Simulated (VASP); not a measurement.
# WS2 (Tungstenite): molecular dynamics

Wanted: temperature and structure of WS2 (Tungstenite) along a short trajectory. The start is a cell from a database of measured crystal structures.

Method: LDA, no spin polarisation; plane waves and PAW (W, S), in VASP 6.6.1.

Report form: the programs' logs are mostly left out.

The database entry behind the starting cell differs from later determinations by our own check (an axis about 1.4 % long against later determinations), so it need not match the best structure at ambient conditions.

## Step 1: The starting structure

The structure is hexagonal, space group P6_3/mmc (No. 194). The conventional cell has a = 3.180 Å, b = 3.180 Å, c = 12.500 Å, α = 90.00°, β = 90.00°, γ = 120.00°. W has 6 S at 2.41 Å nearest. Nearest to S lie 3 W at 2.41 Å. Farther neighbours and most contacts between anions are not listed.

## Step 2: Relax the host

First cell and atoms are relaxed at a raised cutoff, so that later runs start from this functional's own cell.

Input file INCAR:

```
SYSTEM = WS2
PREC = Accurate
ENCUT = 350
EDIFF = 1E-06
NELM = 120
ISMEAR = 0
SIGMA = 0.1
LREAL = .FALSE.
ALGO = Normal
GGA = CA
NBANDS = 24
LASPH = .TRUE.
LORBIT = 11
LWAVE = .FALSE.
LCHARG = .FALSE.
KPAR = 4
IBRION = 2
NSW = 40
ISIF = 3
EDIFFG = -0.02
POTIM = 0.4
```

Input file POSCAR:

```
WS2
1.0
    3.1800000000      0.0000000000      0.0000000000
   -1.5900000000      2.7539607840      0.0000000000
    0.0000000000      0.0000000000     12.5000000000
W S
2 4
Direct
    0.6666666667      0.3333333333      0.7500000000
    0.3333333333      0.6666666667      0.2500000000
    0.6666666667      0.3333333333      0.3750000000
    0.3333333333      0.6666666667      0.8750000000
    0.6666666667      0.3333333333      0.1250000000
    0.3333333333      0.6666666667      0.6250000000
```

Input file KPOINTS:

```
Automatic mesh
0
Gamma
7 7 2
0 0 0
```

The projector-augmented-wave data sets are W and S (LDA family, release 64).

Started as:

```
$ mpirun -np 4 vasp_std
```

Elapsed: 97 s, on 4 MPI ranks of AMD EPYC 7571, shared host; peak memory 0.6 GiB; 6.4 min of CPU time.

This run has no spin polarisation, so a moment on W, if there is one, isn't seen. The gap is read on the k-mesh alone, so it is an upper bound where the band edges lie off the mesh. The data set W keeps the semicore shell frozen, which is cheaper and a little less accurate. The run keeps the 24 symmetry operations of its start, so it cannot find a distortion of lower symmetry.

Relaxation path:

```tsv
step	energy less that of the first step (eV)	largest force (eV/Å)	pressure (GPa)	volume (Å³)
1	0.0000	0.3727	-6.02	109.47
2	0.1084	1.4458	10.85	101.01
3	-0.0727	0.2823	-0.21	106.06
4	-0.0850	0.0795	-0.17	105.38
5	-0.0851	0.0569	-0.17	105.30
6	-0.0863	0.0687	-0.05	105.06
7	-0.0892	0.1050	0.40	104.33
8	-0.0910	0.1785	1.32	102.89
9	-0.0913	0.1743	1.30	102.86
10	-0.0919	0.1621	1.24	102.79
11	-0.0930	0.1375	1.11	102.64
12	-0.0945	0.0892	0.85	102.35
13	-0.0948	0.0066	0.35	101.76
14	-0.0951	0.0343	0.56	102.01
15	-0.0954	0.0255	0.46	102.13
16	-0.0958	0.0023	0.10	102.48
```

```tsv
conventional cell, symmetrised	before	after	change
a (Å)	3.180	3.123	-1.8 %
b (Å)	3.180	3.123	-1.8 %
c (Å)	12.500	12.133	-2.9 %
volume (Å³/atom)	18.24	17.08	-6.4 %
```

The atoms that moved most (Å, as changes of fractional coordinates times the final cell):

```tsv
atom	dx	dy	dz	length
S3	0.000	0.000	0.047	0.047
S5	0.000	0.000	-0.047	0.047
S6	0.000	0.000	-0.047	0.047
S4	0.000	0.000	0.047	0.047
```

The relaxed structure:

```xyz
6
Lattice="3.1229 0.0000 0.0000 -1.5614 2.7045 0.0000 0.0000 0.0000 12.1334" Properties=species:S:1:pos:R:3 pbc="T T T"
W     1.5614    0.9015    9.1000
W     0.0000    1.8030    3.0333
S     1.5614    0.9015    4.5968
S     0.0000    1.8030   10.6635
S     1.5614    0.9015    1.4699
S     0.0000    1.8030    7.5366
```

This step gave:

- electronic cycles: 122
- electrons: 36
- free energy (TOTEN): -52.6884 eV
- Fermi energy: 7.147 eV
- labelled metallic, from the levels on this mesh: no
- gap on the k-mesh: 0.9719 eV
- least direct gap on the k-mesh: 2.344 eV

The run ended after 16 ionic steps, 0.096 eV below its first step, once forces and stress met EDIFFG = -0.02.

## Step 3: Relax the host again, on a new basis

The volume changed by more than 5 %, so the plane waves of the start no longer fit; a second relaxation removes that error.

Changes to INCAR since step 2:

```diff
@@ -17,3 +17,3 @@
 IBRION = 2
-NSW = 40
+NSW = 30
 ISIF = 3
```

Input file POSCAR:

```
WS2
1.0
    3.1228759125      0.0000000000      0.0000000000
   -1.5614379562      2.7044898730      0.0000000000
    0.0000000000      0.0000000000     12.1333677938
W S
2 4
Direct
    0.6666666667      0.3333333333      0.7500000000
    0.3333333333      0.6666666667      0.2500000000
    0.6666666667      0.3333333333      0.3788538124
    0.3333333333      0.6666666667      0.8788538124
    0.6666666667      0.3333333333      0.1211461876
    0.3333333333      0.6666666667      0.6211461876
```

KPOINTS is that of step 2.

Started as:

```
$ mpirun -np 4 vasp_std
```

Run time: 12 s. Hardware: 4 MPI ranks; peak memory 0.51 GiB; 44 s of CPU time.

Little changed from the start: no atom moved by 0.005 Å and no cell edge by 0.1 %.

A gap read on the k-mesh alone can miss the band edges.

This step gave:

```
electronic cycles   : 14
free energy (TOTEN) : -52.6819 eV
Fermi energy        : 7.198 eV
gap on the k-mesh   : 0.9718 eV
```

The start already met the threshold, so nothing moved.

## Step 4: Molecular dynamics

System of this step: WS2 (Tungstenite). Symmetry: P6_3/mmc, No. 194, hexagonal system. The conventional cell has a = 3.123 Å, b = 3.123 Å, c = 12.133 Å, α = 90.00°, β = 90.00°, γ = 120.00°. Nearest to W lie 6 S at 2.39 Å. Nearest to S lie 3 W at 2.39 Å. Farther neighbours and most contacts between anions are not listed.

Few k-points, a looser threshold and, at fixed cell, a modest cutoff make many steps affordable, at some cost in the accuracy of forces and more in that of pressure. The electronic smearing is set to the highest ionic temperature of the stage, and to no less than 300 K.

Input file INCAR:

```
SYSTEM = WS2
PREC = Normal
ENCUT = 340
EDIFF = 1E-04
NELM = 120
ISMEAR = -1
SIGMA = 0.0431
LREAL = Auto
ALGO = VeryFast
GGA = CA
NBANDS = 96
LASPH = .TRUE.
LWAVE = .FALSE.
LCHARG = .FALSE.
NCORE = 4
IBRION = 0
NSW = 350
POTIM = 2
TEBEG = 500
TEEND = 500
ISYM = 0
ISIF = 3
NELMIN = 4
MAXMIX = 40
NBLOCK = 1
RANDOM_SEED = 392182 0 0
NWRITE = 1
MDALGO = 3
LANGEVIN_GAMMA = 10 10
LANGEVIN_GAMMA_L = 10
PMASS = 100
PSTRESS = 0
```

Input file POSCAR:

```
WS2
1.0
    6.2457518250      0.0000000000      0.0000000000
   -3.1228759124      5.4089797460      0.0000000000
    0.0000000000      0.0000000000     12.1333677938
W S
8 16
Direct
    0.3333333334      0.1666666666      0.7500000000
    0.3333333334      0.6666666666      0.7500000000
    0.8333333334      0.1666666666      0.7500000000
    0.8333333334      0.6666666666      0.7500000000
    0.1666666666      0.3333333334      0.2500000000
    0.1666666667      0.8333333334      0.2500000000
    0.6666666667      0.3333333334      0.2500000000
    0.6666666667      0.8333333334      0.2500000000
    0.3333333334      0.1666666666      0.3788538124
    0.3333333334      0.6666666666      0.3788538124
    0.8333333334      0.1666666666      0.3788538124
    0.8333333334      0.6666666666      0.3788538124
    0.1666666666      0.3333333334      0.8788538124
    0.1666666667      0.8333333334      0.8788538124
    0.6666666667      0.3333333334      0.8788538124
    0.6666666667      0.8333333334      0.8788538124
    0.3333333334      0.1666666666      0.1211461876
    0.3333333334      0.6666666666      0.1211461876
    0.8333333334      0.1666666666      0.1211461876
    0.8333333334      0.6666666666      0.1211461876
    0.1666666666      0.3333333334      0.6211461876
    0.1666666667      0.8333333334      0.6211461876
    0.6666666667      0.3333333334      0.6211461876
    0.6666666667      0.8333333334      0.6211461876
```

Input file KPOINTS:

```
Automatic mesh
0
Gamma
1 1 1
0 0 0
```

Started as:

```
$ mpirun -np 4 vasp_gam
```

It took 16 min on 4 MPI ranks; peak memory 0.41 GiB; 62 min of CPU time.

Under PSTRESS the energies of the steps are enthalpies, with the pressure-volume term. After so large a change of volume the plane waves of the start cell no longer fit, so the final stress carries a basis-set error.

Rows from the run:

```tsv
time (fs)	T (K)	potential (meV/atom)
2.0	501	0.0
48.0	335	38.7
96.0	386	47.3
142.0	428	29.7
188.0	393	29.5
234.0	446	46.6
282.0	425	66.4
328.0	539	72.8
374.0	483	75.1
420.0	380	93.4
468.0	548	79.1
514.0	544	70.5
560.0	441	68.1
606.0	514	67.2
654.0	510	63.1
700.0	456	69.6
```

Positions (Å) and forces (eV/Å) at 700.0 fs:

```xyz
24
Lattice="6.388 -0.070 -0.634 -3.113 5.392 0.270 0.000 0.000 13.153" Properties=species:S:1:pos:R:3:forces:R:3 pbc="T T T"
W     1.761    0.982    9.722    0.104   -1.119   -0.685
W     0.218    3.606    9.751    0.325    0.117    2.778
W     5.042    0.986    9.283   -0.141   -1.888    1.660
W     3.460    3.518    9.356   -0.406    0.570   -0.997
W    -0.199    1.534    3.452   -0.186    0.546   -0.523
W    -1.748    4.341    3.609    1.043   -1.921   -0.003
W     3.053    1.457    3.029    0.187    0.049    2.095
W     1.442    4.163    3.247   -0.020   -0.483   -0.389
S     1.581    0.709    4.792    0.200    0.786    1.005
S     0.063    3.473    5.021   -1.087   -1.061   -0.184
S     4.753    0.558    4.481   -0.165    0.397    0.505
S     3.158    3.366    4.686    0.468   -0.866   -0.302
S     0.342    1.917   11.496    0.060    0.051   -1.458
S    -1.373    4.473   11.550    1.184    0.515   -1.165
S     3.572    1.858   11.032    0.132   -0.369   -0.299
S     2.191    4.478   11.141   -1.338    0.392   -1.011
S     1.242    0.675    1.727   -0.423   -0.112   -0.696
S    -0.411    3.292    1.823    0.296    0.442    0.876
S     4.468    0.408    1.357    0.247    1.514   -0.449
S     2.976    3.270    1.642   -0.614    0.807   -2.056
S     0.055    1.837    8.195    0.634   -0.019    0.037
S    -1.390    4.530    8.309   -1.036    0.573    0.646
S     3.293    1.641    7.813   -0.690    0.874    0.932
S     1.597    4.487    8.056    1.209    0.205   -0.308
```

Numbers from this step:

```yaml
electronic_cycles: 2046
electrons: 144
mean_temperature_over_the_second_half: 524.2 K
mean_potential_energy_over_the_second_half: -8.354 eV/atom
mean_volume: 18.18 Å³/atom
mean_pressure: 0.2114 GPa
```

Second half of the stage. The pair distribution g(r) by r; read off at these points:

```tsv
r (Å)	S-S	S-W	W-W
0.04	0	0	0
0.21	0	0	0
0.47	0	0	0
0.64	0	0	0
0.90	0	0	0
1.07	0	0	0
1.24	0	0	0
1.50	0	0	0
1.67	0	0	0
1.84	0	0	0
2.10	0	0	0
2.27	0	2.01	0
2.53	0	2.49	0
2.70	0.05	0	0
2.87	0.602	0	0.131
3.13	4.88	0	11.7
3.30	2.38	0	2.59
3.47	0.704	0	0
3.73	1.01	0.546	0
3.90	0.546	2.36	0
4.16	0.141	0.643	0
4.33	1.36	0.019	0
4.50	2.81	0.089	0
4.76	0.275	0.407	0
4.93	0.29	2.51	0
5.10	0.392	3.66	0
5.36	1.68	0.611	2.58
5.44	1.74	0.793	3.49
5.53	1.35	1.08	1.93
5.79	0.424	1.10	0
5.96	0.463	0.71	0
```

The mean square displacement (W) oscillates, so the rows of the table below give means over windows of 25 fs about each position, cut where the curve ends. Its maxima inside the range that stand out by 2 % of the span (fs: Å²): 340.0: 0.0663, 534.0: 0.0941, 638.0: 0.0884. Its minima: 404.0: 0.064, 610.0: 0.0841.

From every step, with the plain mean of all displacements taken off; figures from the saved frames alone differ a little. Table of mean square displacement by time; means over each step:

```tsv
time (fs)	W (Å²)	S (Å²)
25	0.00196	0.00985
50	0.00374	0.0113
75	0.00557	0.0111
100	0.00725	0.0134
125	0.00923	0.0138
150	0.0112	0.0196
175	0.0167	0.0228
200	0.0222	0.0208
225	0.0264	0.0327
250	0.0375	0.0456
275	0.0508	0.0550
300	0.0571	0.0695
325	0.0638	0.0690
350	0.0657	0.0727
375	0.0646	0.0728
400	0.0646	0.0741
425	0.0673	0.0773
450	0.0731	0.0739
475	0.0787	0.0975
500	0.0877	0.103
525	0.0932	0.118
550	0.0930	0.121
575	0.0922	0.115
600	0.0859	0.117
625	0.0860	0.119
650	0.0867	0.116
675	0.0816	0.116
```

## Step 5: Molecular dynamics, bad settings

Input file INCAR:

```
SYSTEM = WS2
PREC = Normal
ENCUT = 340
EDIFF = 1E-04
NELM = 60
ISMEAR = -1
SIGMA = 0.0431
LREAL = Auto
ALGO = Fast
GGA = CA
NBANDS = 96
LASPH = .TRUE.
LWAVE = .FALSE.
LCHARG = .FALSE.
NCORE = 4
IBRION = 0
NSW = 30
POTIM = 16
TEBEG = 600
MDALGO = 1
ANDERSEN_PROB = 0
ISYM = 0
NWRITE = 1
```

POSCAR is that of step 4.

KPOINTS is that of step 4.

Started as:

```
$ mpirun -np 4 vasp_gam
```

It took 1.8 min on 4 MPI ranks; peak memory 0.42 GiB.

The fault in the input: time step far too long. The run ended without an error.

## Step 6: Outcome

| Item | Value |
| --- | --- |
| stage 1 (npt, 500 to 500 K) | mean temperature over the second half 524 K, mean pressure 0.211 GPa, mean volume 18.2 Å³/atom |

In words: Over the second half of the last stage the temperature averages 524 K, against a target of 500 K at its end. The stage lasts 698 fs, and over its second half the mean square displacements average 0.080 Å² for W and 0.10 Å² for S. In the last stage some displacements still grow at the end, so the places and amplitudes are not settled. The run is short and the cell small, so averages carry sampling noise and a crystal can overheat past its melting point. The volume still grows in the second half, by 3.7 % from one quarter to the next, so the mean volume is none of equilibrium. Pair distances beyond half the cell's width count periodic images.

[Lines on the potential files, build, host, timing and source positions are cut from VASP's logs without a mark.]

[Logs are printed without paths, hosts, clocks, repeated set-up lines and the standing remarks that a program may print on its own settings, such as how far it seeks lower states.]

[Hosts, paths, dates, database ids (printed as entryN), source tags and the programs' standing remarks are cut or masked in the printed files.]

[Runs that stopped without an error message from VASP are left out.]
